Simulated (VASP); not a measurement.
# YSe (I4/mmm) in VASP: further runs

The runs below take YSe through single point, with r2SCAN.

Everything below comes from runs of VASP 6.6.1. Logs are shortened: lines on timing, memory, paths and dates and some standing lists are left out, and cuts for length are marked.

## Step 1: The cell of the first run

It takes space group I4/mmm (No. 139, tetragonal). The conventional cell has a = 4.228 Å, b = 4.228 Å, c = 5.750 Å, α = 90.00°, β = 90.00°, γ = 90.00°. Within 3.8 Å of Y (site symmetry 4/mmm) lie 6 Se at 2.88 to 2.99 Å. Within 3.8 Å of Se (site symmetry 4/mmm) lie 6 Y at 2.88 to 2.99 Å.

## Step 2: Single point, r2SCAN (strain +0.040 along x and y, +0.000 along z)

POSCAR

```
YSe
1.0
    0.0000000000      2.9900000000      2.8750000000
    2.9900000000      0.0000000000      2.8750000000
    2.9900000000      2.9900000000      0.0000000000
Y Se
1 1
Direct
    0.0000000000      0.0000000000      0.0000000000
    0.5000000000      0.5000000000      0.5000000000
```

INCAR.step1

```
SYSTEM = YSe
ALGO     = Normal         ! electronic algorithm
EDIFF    = 1E-4           ! SCF threshold, eV
ENCUT    = 520            ! plane-wave cutoff, eV
GGA      = PE             ! functional
ISMEAR   = 0              ! smearing method
LASPH    = .TRUE.         ! aspherical terms in the spheres
LCHARG   = .FALSE.        ! write CHGCAR
LREAL    = .FALSE.        ! projectors in reciprocal space
LWAVE    = .TRUE.         ! write WAVECAR
NBANDS   = 16             ! bands
NELM     = 100            ! most SCF steps
PREC     = Accurate       ! precision mode
SIGMA    = 0.15           ! smearing width, eV
```

INCAR.step2

```
SYSTEM = YSe
ALGO     = Normal         ! electronic algorithm
EDIFF    = 1E-7           ! SCF threshold, eV
ENCUT    = 520            ! plane-wave cutoff, eV
ISIF     = 2              ! what is computed and relaxed
ISMEAR   = 0              ! smearing method
ISTART   = 1            
LASPH    = .TRUE.         ! aspherical terms in the spheres
LCHARG   = .TRUE.         ! write CHGCAR
LELF     = .TRUE.         ! ELF
LMIXTAU  = .TRUE.       
LREAL    = .FALSE.        ! projectors in reciprocal space
LVHAR    = .TRUE.       
LWAVE    = .FALSE.        ! write WAVECAR
METAGGA  = R2SCAN         ! meta-GGA
NBANDS   = 16             ! bands
NELM     = 100            ! most SCF steps
PREC     = Accurate       ! precision mode
SIGMA    = 0.15           ! smearing width, eV
```

KPOINTS

```
k-points
0
G
  14 14 14
  0 0 0
```

Potentials or basis: VASP PAW PBE potentials, release 64 (Y_sv, Se).

Launch:

```sh
$ cat potpaw_PBE.64/Y_sv/POTCAR potpaw_PBE.64/Se/POTCAR > POTCAR
$ cp INCAR.step1 INCAR
$ mpirun -np 1 vasp_std > vasp.out
$ cp INCAR.step2 INCAR
$ mpirun -np 1 vasp_std > vasp.out
```

OUTCAR:

```text
SYSTEM = YSe
   EDIFF = 1E-7
   ENCUT = 520
   ISIF = 2
   ISMEAR = 0
   ISTART = 1
   LASPH = .TRUE.
   LREAL = .FALSE.
   METAGGA = R2SCAN
   NELM = 100
   PREC = Accurate

 ion  position               nearest neighbor table
   1  0.000  0.000  0.000-   2 2.88   2 2.88   2 2.99   2 2.99   2 2.99   2 2.99
   2  0.500  0.500  0.500-   1 2.88   1 2.88   1 2.99   1 2.99   1 2.99   1 2.99

  LATTYP: Found a body centered tetragonal cell.
 ALAT       =     4.2284985515
 C/A-ratio  =     1.3598207331

  Lattice vectors:

 A1 = (   0.0000000000,  -2.9900000000,  -2.8750000000)
 A2 = (   0.0000000000,   2.9900000000,  -2.8750000000)
 A3 = (   2.9900000000,   0.0000000000,   2.8750000000)

Analysis of symmetry for initial positions (statically):
=====================================================================
 Subroutine PRICEL returns:
 Original cell was already a primitive cell.

 Routine SETGRP: Setting up the symmetry group for a
 body centered tetragonal supercell.

 Subroutine GETGRP returns: Found 16 space group operations
 (whereof 16 operations were pure point group operations)
 out of a pool of 16 trial point group operations.

The static configuration has the point symmetry D_4h.

Analysis of symmetry for dynamics (positions and initial velocities):
=====================================================================
 Subroutine PRICEL returns:
 Original cell was already a primitive cell.

 Routine SETGRP: Setting up the symmetry group for a
 body centered tetragonal supercell.

 Subroutine GETGRP returns: Found 16 space group operations
 (whereof 16 operations were pure point group operations)
 out of a pool of 16 trial point group operations.

The dynamic configuration has the point symmetry D_4h.

 Subroutine INISYM returns: Found 16 space group operations
 (whereof 16 operations are pure point group operations),
 and found     1 'primitive' translations

----------------------------------------------------------------------------------------

                                     Primitive cell

  volume of cell :      51.4056

  direct lattice vectors                    reciprocal lattice vectors
     0.000000000  2.990000000  2.875000000    -0.167224080  0.167224080  0.173913043
     2.990000000  0.000000000  2.875000000     0.167224080 -0.167224080  0.173913043
     2.990000000  2.990000000  0.000000000     0.167224080  0.167224080 -0.173913043

  length of vectors
     4.147978423  4.147978423  4.228498551     0.293553288  0.293553288  0.293553288

  position of ions in fractional coordinates (direct lattice)
     0.000000000  0.000000000  0.000000000
     0.500000000  0.500000000  0.500000000

  ion indices of the primitive-cell ions
   primitive index   ion index
                 1           1
                 2           2

----------------------------------------------------------------------------------------

 KPOINTS: k-points

Automatic generation of k-mesh.
 Grid dimensions read from file:
 generate k-points for:   14   14   14

 Generating k-lattice:

  Cartesian coordinates                     Fractional coordinates (reciprocal lattice)
    -0.011944577  0.011944577  0.012422360     0.071428571 -0.000000000  0.000000000
     0.011944577 -0.011944577  0.012422360    -0.000000000  0.071428571  0.000000000
     0.011944577  0.011944577 -0.012422360     0.000000000  0.000000000  0.071428571

  Length of vectors
     0.020968092  0.020968092  0.020968092

  Shift w.r.t. Gamma in fractional coordinates (k-lattice)
     0.000000000  0.000000000  0.000000000

 Subroutine IBZKPT returns following result:
 ===========================================

 Found    244 irreducible k-points:

 Following reciprocal coordinates:
            Coordinates               Weight
  0.000000  0.000000  0.000000      1.000000
  0.071429  0.000000  0.000000      8.000000
  0.142857  0.000000  0.000000      8.000000
  0.214286  0.000000  0.000000      8.000000
  0.285714  0.000000  0.000000      8.000000
  0.357143  0.000000  0.000000      8.000000
[... 16 lines left out ...]
[... 43 lines left out ...]

 val. band max:        5.6716063926   @ k =   0.0714   0.0714   0.0000
 cond. band min:       5.6853379103   @ k =  -0.2857   0.2857   0.2143
 fundamental gap:      0.0137315177
 Fermi energy:         5.6828097498

 k-point     1 :       0.0000    0.0000    0.0000
  band No.  band energies     occupation
      1     -40.0388      2.00000
      2     -19.3340      2.00000
      3     -19.3340      2.00000
      4     -19.3239      2.00000
      5     -10.0986      2.00000
      6       2.1049      2.00000
[... 8 lines left out ...]
     15      12.1111      0.00000
     16      16.6114      0.00000

 k-point     2 :       0.0714    0.0000    0.0000
  band No.  band energies     occupation
      1     -40.0383      2.00000
      2     -19.3419      2.00000
      3     -19.3349      2.00000
      4     -19.3264      2.00000
      5     -10.0598      2.00000
      6       1.8184      2.00000
[... 8 lines left out ...]
     15      12.2929      0.00000
     16      16.1502      0.00000

 k-point     3 :       0.1429    0.0000    0.0000
  band No.  band energies     occupation
      1     -40.0368      2.00000
      2     -19.3690      2.00000
      3     -19.3375      2.00000
      4     -19.3285      2.00000
      5      -9.9494      2.00000
      6       1.1445      2.00000
[... 8 lines left out ...]
     15      12.7202      0.00000
     16      15.2207      0.00000

 k-point     4 :       0.2143    0.0000    0.0000
  band No.  band energies     occupation
      1     -40.0347      2.00000
      2     -19.4089      2.00000
      3     -19.3412      2.00000
      4     -19.3301      2.00000
      5      -9.7849      2.00000
      6       0.3867      2.00000
[... 8 lines left out ...]
     15      12.8381      0.00000
     16      14.6339      0.00000
[... 324 lines left out ...]
 k-point    22 :       0.1429    0.1429    0.0000
  band No.  band energies     occupation
      1     -40.0359      2.00000
      2     -19.3627      2.00000
      3     -19.3458      2.00000
      4     -19.3458      2.00000
      5      -9.8848      2.00000
      6       0.7116      2.00000
[... 8 lines left out ...]
     15      13.0258      0.00000
     16      15.0527      0.00000

 k-point    23 :       0.2143    0.1429    0.0000
  band No.  band energies     occupation
      1     -40.0342      2.00000
      2     -19.3912      2.00000
      3     -19.3515      2.00000
      4     -19.3460      2.00000
      5      -9.7718      2.00000
      6       0.2526      2.00000
[... 8 lines left out ...]
     15      13.3272      0.00000
     16      14.3376      0.00000

 k-point    24 :       0.2857    0.1429    0.0000
  band No.  band energies     occupation
      1     -40.0321      2.00000
      2     -19.4287      2.00000
      3     -19.3568      2.00000
      4     -19.3455      2.00000
      5      -9.6284      2.00000
      6      -0.1940      2.00000
[... 8 lines left out ...]
     15      12.9564      0.00000
     16      13.6642      0.00000

 [... further k-points ...]

------------------------ aborting loop because EDIFF is reached ----------------------------------------

  FORCE on cell =-STRESS in cart. coord.  units (eV):
  Direction    XX          YY          ZZ          XY          YZ          ZX
  --------------------------------------------------------------------------------------
  -------------------------------------------------------------------------------------
  Total       -2.1744903     -2.1744903     -0.4432844      0.0000000      0.0000000     -0.0000000
  in kB      -67.7731765    -67.7731765    -13.8160149      0.0000000      0.0000000     -0.0000000
  external PRESSURE =     -49.7874560 kB  Pullay stress =       0.0000000 kB

 VOLUME and BASIS-vectors are now :
 -----------------------------------------------------------------------------
  energy-cutoff  :      520.00
  volume of cell :       51.41
      direct lattice vectors                 reciprocal lattice vectors
     0.000000000  2.990000000  2.875000000    -0.167224080  0.167224080  0.173913043
     2.990000000  0.000000000  2.875000000     0.167224080 -0.167224080  0.173913043
     2.990000000  2.990000000  0.000000000     0.167224080  0.167224080 -0.173913043

 POSITION                                       TOTAL-FORCE (eV/Angst)
 -----------------------------------------------------------------------------------
      0.00000      0.00000      0.00000         0.000000      0.000000     -0.000000
      2.99000      2.99000      2.87500        -0.000000     -0.000000      0.000000
 -----------------------------------------------------------------------------------
    total drift:                                0.000000     -0.000000     -0.000000

  FREE ENERGIE OF THE ION-ELECTRON SYSTEM (eV)
  ---------------------------------------------------
  free  energy   TOTEN  =       -38.5474299026 eV

  energy  without entropy=      -38.5343746538  energy(sigma->0) =      -38.54090228
```

It took 4.6 min on 1 thread of Intel Xeon 6975P-C (Granite Rapids), shared host; peak memory 0.38 GiB.

Results:

- Free energy: -38.5474 eV
- Pressure: -5.0 GPa
- Band gap on the k mesh: zero (an odd number of electrons rules out a gap without spin polarisation)

Levels at points of the mesh, in eV from the Fermi level:
| k point | band 7 | band 8 | band 9 | band 10 | band 11 | band 12 |
| --- | --- | --- | --- | --- | --- | --- |
| (0.00, 0.00, 0.00) | -3.58 | -3.52 | -0.28 | -0.28 | 0.03 | 0.21 |
| (0.50, 0.00, 0.00) | -5.17 | -5.15 | 1.63 | 2.02 | 2.16 | 2.17 |
| (0.50, 0.50, 0.00) | -4.49 | -4.49 | -1.97 | 1.61 | 2.23 | 2.83 |
| (0.50, 0.00, 0.50) | -4.36 | -4.33 | -1.97 | 1.44 | 2.35 | 2.75 |

Caveat: the cell differs from its parent crystal (strain +0.040 along x and y, +0.000 along z); the stress differs along the axes, from -7 to -1 GPa; the PAW data sets were made with another functional, which shifts forces and pressure a little; an odd number of electrons without spin polarisation forces a metal; a magnetic or distorted state may lie lower.

## Step 3: Single point, r2SCAN (strain +0.080 along x and y, -0.040 along z)

POSCAR

```
YSe
1.0
    0.0000000000      3.1050000000      2.7600000000
    3.1050000000      0.0000000000      2.7600000000
    3.1050000000      3.1050000000      0.0000000000
Y Se
1 1
Direct
    0.0000000000      0.0000000000      0.0000000000
    0.5000000000      0.5000000000      0.5000000000
```

INCAR.step1

```
PREC     = Accurate       # precision mode
ENCUT    = 520            # plane-wave cutoff, eV
ISMEAR   = 0              # smearing method
SIGMA    = 0.15           # smearing width, eV
LREAL    = F              # projectors in reciprocal space
LASPH    = T              # aspherical terms in the spheres
NELM     = 80             # most SCF steps
NBANDS   = 16             # bands
GGA      = PE             # functional
ALGO     = Normal         # electronic algorithm
EDIFF    = 1E-4           # SCF threshold, eV
LWAVE    = T              # write WAVECAR
LCHARG   = F              # write CHGCAR
```

INCAR.step2

```
PREC     = Accurate       # precision mode
ENCUT    = 520            # plane-wave cutoff, eV
EDIFF    = 1E-7           # SCF threshold, eV
ISMEAR   = 0              # smearing method
SIGMA    = 0.15           # smearing width, eV
LREAL    = F              # projectors in reciprocal space
LASPH    = T              # aspherical terms in the spheres
NELM     = 80             # most SCF steps
ALGO     = Normal         # electronic algorithm
ISIF     = 2              # what is computed and relaxed
LWAVE    = F              # write WAVECAR
LCHARG   = F              # write CHGCAR
METAGGA  = R2SCAN         # meta-GGA
LMIXTAU  = T            
NBANDS   = 16             # bands
ISTART   = 1
```

KPOINTS

```
Automatic mesh
0
Gamma
  14 14 14
```

Potentials or basis: VASP PAW PBE potentials, release 64 (Y_sv, Se).

Launch:

```sh
$ cat potpaw_PBE.64/Y_sv/POTCAR potpaw_PBE.64/Se/POTCAR > POTCAR
$ cp INCAR.step1 INCAR
$ mpirun -np 1 vasp_std > vasp.out
$ cp INCAR.step2 INCAR
$ mpirun -np 1 vasp_std > vasp.out
```

Wall time 6 min (1 thread of Intel Xeon 6975P-C (Granite Rapids), shared host); peak memory 0.39 GiB.

It converged, with:

| Property | Result |
| --- | --- |
| Free energy | -38.3092 eV |
| Pressure | -4.5 GPa |
| Band gap on the k mesh | zero (an odd number of electrons rules out a gap without spin polarisation) |

Stress tensor (GPa, compression positive):
```
-9.80  0.00  0.00
 0.00 -9.80  0.00
 0.00  0.00  6.07
```

Levels at points of the mesh, in eV from the Fermi level:
```csv
k point,band 7,band 8,band 9,band 10,band 11,band 12
"(0.00, 0.00, 0.00)",-3.58,-3.42,-0.45,-0.41,-0.41,0.29
"(0.50, 0.00, 0.00)",-5.15,-5.08,1.53,1.80,2.28,2.29
"(0.50, 0.50, 0.00)",-4.63,-4.63,-1.87,1.76,2.11,2.61
"(0.50, 0.00, 0.50)",-4.20,-4.15,-1.83,1.05,2.46,2.60
```

Caveat: the cell differs from its parent crystal (strain +0.080 along x and y, -0.040 along z); the stress differs along the axes, from -10 to 6 GPa; the PAW data sets were made with another functional, which shifts forces and pressure a little; an odd number of electrons without spin polarisation forces a metal; a magnetic or distorted state may lie lower.

## Step 4: Single point, r2SCAN (strain +0.080 along x and y, +0.000 along z)

POSCAR

```
YSe
1.0
    0.0000000000      3.1050000000      2.8750000000
    3.1050000000      0.0000000000      2.8750000000
    3.1050000000      3.1050000000      0.0000000000
Y Se
1 1
Direct
    0.0000000000      0.0000000000      0.0000000000
    0.5000000000      0.5000000000      0.5000000000
```

INCAR.step1

```
SYSTEM = YSe
ALGO     = Normal         ! electronic algorithm
EDIFF    = 1E-4           ! SCF threshold, eV
ENCUT    = 520            ! plane-wave cutoff, eV
GGA      = PE             ! functional
ISMEAR   = 0              ! smearing method
LASPH    = .TRUE.         ! aspherical terms in the spheres
LCHARG   = .FALSE.        ! write CHGCAR
LREAL    = .FALSE.        ! projectors in reciprocal space
LWAVE    = .TRUE.         ! write WAVECAR
NBANDS   = 16             ! bands
NELM     = 100            ! most SCF steps
PREC     = Accurate       ! precision mode
SIGMA    = 0.15           ! smearing width, eV
```

INCAR.step2

```
SYSTEM = YSe
ALGO     = Normal         ! electronic algorithm
EDIFF    = 1E-6           ! SCF threshold, eV
ENCUT    = 520            ! plane-wave cutoff, eV
ISIF     = 2              ! what is computed and relaxed
ISMEAR   = 0              ! smearing method
ISTART   = 1            
LASPH    = .TRUE.         ! aspherical terms in the spheres
LCHARG   = .TRUE.         ! write CHGCAR
LELF     = .TRUE.         ! ELF
LMIXTAU  = .TRUE.       
LREAL    = .FALSE.        ! projectors in reciprocal space
LVHAR    = .TRUE.       
LWAVE    = .FALSE.        ! write WAVECAR
METAGGA  = R2SCAN         ! meta-GGA
NBANDS   = 16             ! bands
NELM     = 100            ! most SCF steps
PREC     = Accurate       ! precision mode
SIGMA    = 0.15           ! smearing width, eV
```

KPOINTS

```
k-points
0
G
  14 14 14
  0 0 0
```

Launch:

```sh
$ cat potpaw_PBE.64/Y_sv/POTCAR potpaw_PBE.64/Se/POTCAR > POTCAR
$ cp INCAR.step1 INCAR
$ mpirun -np 1 vasp_std > vasp.out
$ cp INCAR.step2 INCAR
$ mpirun -np 1 vasp_std > vasp.out
```

Run time: 5.1 min. Hardware: 1 thread of Intel Xeon 6975P-C (Granite Rapids), shared host; peak memory 0.4 GiB.

The run converged. Its results:

```
Free energy            : -38.3245 eV
Pressure               : -8.0 GPa
Band gap on the k mesh : zero (an odd number of electrons rules out a gap without spin polarisation)
```

Stress tensor (GPa, compression positive):
```
-10.45   0.00   0.00
  0.00 -10.45   0.00
  0.00   0.00  -3.12
```

Levels at points of the mesh, in eV from the Fermi level:
```
           k point  band 6  band 7  band 8  band 9  band 10  band 11  band 12  band 13
(0.00, 0.00, 0.00)   -3.56   -3.56   -3.51   -0.31    -0.31    -0.30     0.24     0.35
(0.50, 0.00, 0.00)   -6.74   -5.01   -4.95    1.48     1.74     2.00     2.03     4.22
(0.50, 0.50, 0.00)   -5.54   -4.50   -4.50   -1.77     1.55     1.85     2.51     2.51
(0.50, 0.00, 0.50)   -5.81   -4.29   -4.19   -1.76     1.15     2.14     2.38     2.63
```

Caveat: the cell differs from its parent crystal (strain +0.080 along x and y, +0.000 along z); the stress differs along the axes, from -10 to -3 GPa; the PAW data sets were made with another functional, which shifts forces and pressure a little; an odd number of electrons without spin polarisation forces a metal; a magnetic or distorted state may lie lower.

## Step 5: Overview

| cell | gap on the mesh (eV) | pressure (GPa) |
| --- | --- | --- |
| a = 4.148, b = 4.148, c = 4.228 Å, angles 59.4, 59.4, 61.3°, 2 atoms | none | -5.0 |
| a = 4.154, b = 4.154, c = 4.391 Å, angles 58.1, 58.1, 63.8°, 2 atoms | none | -4.5 |
| a = 4.232, b = 4.232, c = 4.391 Å, angles 58.7, 58.7, 62.5°, 2 atoms | none | -8.0 |

Alike in all rows: task single point; level r2SCAN; potentials or basis VASP PAW PBE potentials, release 64 (Y_sv, Se); no spin polarisation; k mesh 14 × 14 × 14; cutoff (eV) 520; smearing gaussian 0.15 eV.

Caveats: the PAW data sets were made with another functional, which shifts forces and pressure a little; an odd number of electrons without spin polarisation forces a metal; a magnetic or distorted state may lie lower; the stress differs along the axes, from -7 to -1 GPa (at least some runs); the stress differs along the axes, from -10 to 6 GPa (at least some runs); the stress differs along the axes, from -10 to -3 GPa (at least some runs).

Absolute energies hang on the potentials; compare differences alone.
